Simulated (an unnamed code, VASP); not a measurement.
# Rh (Rhodium) in two plane-wave programs, part 2 of 2

Aim: how closely do two programs agree when they are given the same cell, functional and k mesh?

VASP 6.6.1 and the unnamed code.

So far: The structure; VASP: relaxation of cell and atoms, r2SCAN with rVV10.

## Step 3: unnamed code: relaxation of cell and atoms, r2SCAN with rVV10

Level of this step: the unnamed code beside VASP: Kohn-Sham DFT, plane waves, r2SCAN with rVV10 (unnamed code).

The unnamed code runs on its default PAW (the set named soft_2) files.

The same cell, functional, mesh and smearing now go to the unnamed code, which takes its cutoff from its data sets.

Contents of input.yaml:

```yaml
crystal:
  lattice:
    - [0.0, 1.90155, 1.90155]
    - [1.90155, 0.0, 1.90155]
    - [1.90155, 1.90155, 0.0]
  atoms:
    - { symbol: Rh, position: [0.0, 0.0, 0.0] }
hamiltonian:
  xc: r2scan
  pseudopotentials: { kind: paw }
  dispersion: rvv10
kpoints:
  mp_grid: { grid: [12, 12, 12] }
scf:
  occupations: { method: methfessel_paxton, width: 0.1 }
relax:
  f_tol: 0.01
  max_steps: 60
  cell: { stress_tol: 0.05 }
output:
  forces: true
  stress: true
```

On the command line:

```
> dft run input.yaml --threads 4 --pin off --max-ram 9216MiB --backend cpu --events-out ev --progress --plain --runs-dir out
```

Numbers of over 12 decimals in the logs are rounded to 6 here.

The log of the run:

```text
Engine: dft, aarch64-unknown-linux-gnu
Pseudopotentials: kind: paw
Pseudopotential: Rh, paw, valence charge 17, recommended cutoff 500 eV (meta_gga), Rh.paw
Functional definition: r2SCAN+rVV10
  parameter k0 = 0.174
  parameter k1 = 0.065
  parameter a1 = 4.9479
  exchange = r2scan_x(k0 = k0, k1 = k1, a1 = a1)
  correlation = r2scan_c + rvv10(11.95, 0.0093)
Crystal: 1 atoms, lattice volume = 13.752 Å³
Basis set: ecut = 500 eV, 339 PW (Γ), exchange–correlation on 96×96×96 points (64 copies of the dense FFT grid, shifted against one another)
Bands: 13, of which v1, the nominal top of the filled ones, is band 9 counted from 1 (8 counted from 0)
Symmetry: 48 space group operations
Space group: Fm-3m (ITA 225), of the structure as read, at distance tolerance 2.4e-5 Å
k-points: 72 of 1728
Non-local potential: Rh, projectors of the file, l = 0: 3, l = 1: 2, l = 2: 2, l = 3: 1
PAW form: soft (Blöchl's): semilocal exchange-correlation on the pseudo side does not see the compensation charge
rVV10 density: all electrons in the spheres
PAW frozen core: Rh, regenerated for the run's functional (the file was generated under x = pbe(κ = 0.804, μ = 0.219515), c = pbe(β = 0.066725))
PAW one-centre angular grid: Rh, 590 points (default); XC on 160 Gauss nodes
Initial density: superposition of atomic densities (neutral atoms: chi_scale 0, normalization atom), corrected by the library's trained network
Initial wavefunctions: pseudopotential atomic-orbital guess
Functional: x = r2scan, c = r2scan + rvv10(b = 11.95, C = 0.0093); τ floored in thin density (d = 2e-4 eV/Å³)
SCF iter   1: F=—  HF=-6413.691968 eV  |F-HF|=—  |Δ(HF+E_count)|=         —  Δρ=1.03e-2  dr2=3.88e-3  dr2_τ=9.62e-3  ethr=1.77e-3  ⟨swp⟩=5.2  Hψ=5342  notcnv=0
preconditioner: auto → none  [metal: Δε(μ)=0.035 eV  Ē_g=14.639 eV  σ=0.100 eV  W_gap=0.29  n_scr=0 (ndim 8)  ℏωp=30.0 eV  f_vac=0.000  D(μ)=1.04/eV (n_scr^D=14)]
SCF iter   2: F=—  HF=-6413.702900 eV  |F-HF|=—  |Δ(HF+E_count)|=   1.09e-2  S|Δr|=    0.00e0  Δρ=4.87e-3  dr2=1.17e-3  dr2_τ=1.36e-4  ethr=2.28e-5  ⟨swp⟩=2.2  Hψ=2187  notcnv=0  defer=22
SCF iter   3: F=—  HF=-6413.703261 eV  |F-HF|=—  |Δ(HF+E_count)|=   3.61e-4  S|Δr|=    0.00e0  Δρ=2.09e-3  dr2=1.76e-4  dr2_τ=6.27e-5  ethr=6.87e-6  ⟨swp⟩=2.5  Hψ=1334  notcnv=0  defer=22
SCF iter   4: F=—  HF=-6413.703351 eV  |F-HF|=—  |Δ(HF+E_count)|=   9.03e-5  S|Δr|=    0.00e0  Δρ=2.28e-4  dr2=1.53e-6  dr2_τ=1.18e-6  ethr=1.04e-6  ⟨swp⟩=2.3  Hψ=1484  notcnv=0  defer=22
SCF iter   5: F=—  HF=-6413.703350 eV  |F-HF|=—  |Δ(HF+E_count)|=   8.05e-7  S|Δr|=    0.00e0  Δρ=5.95e-5  dr2=9.03e-8  dr2_τ=1.39e-8  ethr=5.88e-10  ⟨swp⟩=2.9  Hψ=3644  notcnv=0
SCF iter   6: F=-6413.703351 eV  HF=-6413.703351 eV  |F-HF|=6.17e-9  |Δ(HF+E_count)|=   2.78e-7  S|Δr|=    0.00e0  Δρ=9.25e-6  dr2=3.45e-9  dr2_τ=4.12e-10  ethr=5.31e-10  ⟨swp⟩=2.6  Hψ=3363  notcnv=0
SCF 1 converged in 6 iterations: F = -6413.703351 eV  dr2 = 3.45e-9
  greatest PAW one-centre occupation: 1.000 electrons in one spin orbital (limit 2), on the Rh atom at site 0 (counted from 0), in its partial waves of l = 0
relax step   1: F+E_penalty+E_count = -6413.70335069 eV  Δ(F+E_penalty+E_count) = +0.000e0 eV  max|allowed force component| = 0.000e0 eV/Å  Δτ_max = 0.0000 Å  P = -3.752 GPa  Ω = 13.752 Å³  (6 SCF iters, dr2 threshold 1.00e-7 eV, accepted)
[...]
relax step   2: F+E_penalty+E_count = -6413.70386069 eV  Δ(F+E_penalty+E_count) = -5.100e-4 eV  max|allowed force component| = 0.000e0 eV/Å  Δτ_max = 0.0000 Å  P = +3.526 GPa  Ω = 13.416 Å³  energy of the carried Pulay correction = +8.084e-5 eV  (8 SCF iters, dr2 threshold 1.00e-7 eV, accepted)
[...]
relax step   3: F+E_penalty+E_count = -6413.70552016 eV  Δ(F+E_penalty+E_count) = -1.659e-3 eV  max|allowed force component| = 0.000e0 eV/Å  Δτ_max = 0.0000 Å  P = -0.092 GPa  Ω = 13.576 Å³  energy of the carried Pulay correction = +4.193e-5 eV  (8 SCF iters, dr2 threshold 1.00e-7 eV, accepted)
[...]
relax step   4: F+E_penalty+E_count = -6413.70552238 eV  Δ(F+E_penalty+E_count) = -2.213e-6 eV  max|allowed force component| = 0.000e0 eV/Å  Δτ_max = 0.0000 Å  P = -0.002 GPa  Ω = 13.572 Å³  energy of the carried Pulay correction = +4.292e-5 eV  (3 SCF iters, dr2 threshold 2.12e-8 eV, accepted)
[...]
relax step   5: F+E_penalty+E_count = -6413.70548135 eV  Δ(F+E_penalty+E_count) = +4.103e-5 eV  max|allowed force component| = 0.000e0 eV/Å  Δτ_max = 0.0000 Å  P = -0.006 GPa  Ω = 13.572 Å³  stress off target by 6.36e-3 GPa  SCF on the basis re-selected at this cell (its energy is not comparable with the rows above)  (5 SCF iters)
basis re-selected at this cell: Δ(F+E_penalty+E_count) = +4.103e-5 eV, ΔP = -0.004 GPa vs the last step (what re-selecting the basis moved, of the pressure what is left beyond the Pulay correction that the steps carried, after the strain that the cell walked since its last selection, with what the two solves' SCF thresholds leave and, on support functions, any second-order correction that the steps lacked; it is no measure of the basis error at this ecutwfc). This SCF's stress stands 6.36e-3 GPa from its target on what of the cell is left free (relax.cell.stress_tol is 5.00e-2 GPa) and its largest allowed force component is 0.00e0 eV/Å (relax.f_tol is 1.00e-2 eV/Å): [rest of the remark cut]
SCF converged after 5 iterations
Stability not checked: this state was not tested for a lower state beside it, because cold or Methfessel-Paxton smearing, or corrected tetrahedra, fill the levels in a way that the test cannot read (fill_not_monotonic; see scf.lower_state_search)
Free energy (F): -6413.705481 eV
Harris-Foulkes:  -6413.705481 eV  (|F-HF|=6.37e-12)
Internal energy: -6413.705718 eV  (E = F + TS)
E sigma→0 (E₀):  -6413.705540 eV
Entropy (-TS):   0.000236 eV (0.236 meV/atom)
Fermi energy:    22.597748 eV
--- Per-component energies (eV) ---
  E_band       = -97.582157
  E_kinetic    = 573.317819
  E_local      = -1546.815003  (includes V_loc(G=0)·N_el)
  E_nonlocal   = 354.875221
  E_hartree    = 544.181368
  E_xc         = -215.437777
  E_vxc        = -314.185888  (∫ρ·V_xc dr)
  E_paw        = -3603.996904  (= ΣΔE_a)
  E_vpaw       = -274.406879  (= ΣTr[D̂ρ^β])
  E_aug_tail   = 0.000426  (compensation charges beyond the density's cutoff)
  E_vtau       = 21.269395  (kinetic-family band-sum trace: ∫τ·v_τ [+ j·A + Jᵃ·Aᵃ] dr)
  E_ewald      = -2519.460908
  E_core_change = -0.369959  (= ΣΔE_core)
  E_smearing   = 0.000236  (= −TS)
  E_closure    = -0.000000  (closes the sum)
  Σ components = -6413.705481   (vs F -6413.705481, Δ=0.00e0)
--- Forces (eV/Å), atoms counted from 1 ---
  atom   1  Rh    -0.00000000     0.00000000     0.00000000
  max |Σ_I F_I| component: 4.93e-32 eV/Å
--- Stress (GPa, compression-positive) ---
       -0.006356      -0.000000      -0.000000
       -0.000000      -0.006356       0.000000
       -0.000000      -0.000000      -0.006356
  P = ⅓ Tr σ = -0.0064 GPa (-0.064 kbar)
--- Relaxed structure (4 steps of the walk, 4 accepted, 1 SCFs on fresh bases) ---
  F+E_penalty+E_count = -6413.70548135 eV   max|allowed force component| = 0.000e0 eV/Å   (the final SCF, on the basis selected at the relaxed cell)
  cell:  # Å, volume = 13.5723 Å³
    - [0, 1.893251, 1.893251]
    - [1.893251, 0, 1.893251]
    - [1.893251, 1.893251, 0]
  atoms:
    - { symbol: Rh, position: [0.0, 0.0, 0.0] }
```

Run time: 4.6 s. Hardware: 4 threads of Arm Neoverse V1, shared host; peak memory 0.36 GiB; 15 s of CPU time.

## Step 4: Comparison

Known differences besides the PAW data sets themselves: VASP keeps PBE cores, the unnamed code makes them for the functional; both relaxations stop at a tolerance, which leaves soft axes loose, and VASP keeps its plane-wave basis; the data sets hold 17 valence electrons in the unnamed code (default PAW (the set named soft_2) files) and 15 in VASP; the cutoff is 500 eV in the unnamed code and 450 eV in VASP; the unnamed code adds a Pulay correction to the stress that steers its cell, VASP none. Total energies have different zeros and are not compared.

The two programs side by side:

| quantity | unnamed code | VASP | difference |
| --- | --- | --- | --- |
| volume (Å³) | 13.57 | 13.64 | -0.50 % |
| edge a after relaxation, in the typed setting (Å) | 2.678 | 2.682 | -0.17 % |

The walks stopped with -0.01 GPa left in the unnamed code and 0.01 GPa in VASP; each walk ends within a tolerance, so the volume difference is uncertain by about these residues over the bulk modulus, most in soft cells.

## Step 5: Summary of results

```json
{"difference in volume (relaxation of cell and atoms, r2SCAN with rVV10)": "-0.50 %"}
```

What this shows: The difference in volume is -0.50 % (relaxation of cell and atoms, r2SCAN with rVV10), within the 1.2 % picked in this series as the mark of a large difference, as far as the stopping tolerances let one tell. Differences of this kind measure data sets and numerical settings, not the functional's error against experiment.

[Lines on the potential files, build, host, timing and source positions are cut from VASP's logs without a mark.]

[Logs are printed without paths, hosts, clocks, repeated set-up lines and the standing remarks that a program may print on its own settings, such as how far it seeks lower states.]

[Hosts, paths, dates, database ids (printed as entryN), source tags and the programs' standing remarks are cut or masked in the printed files.]
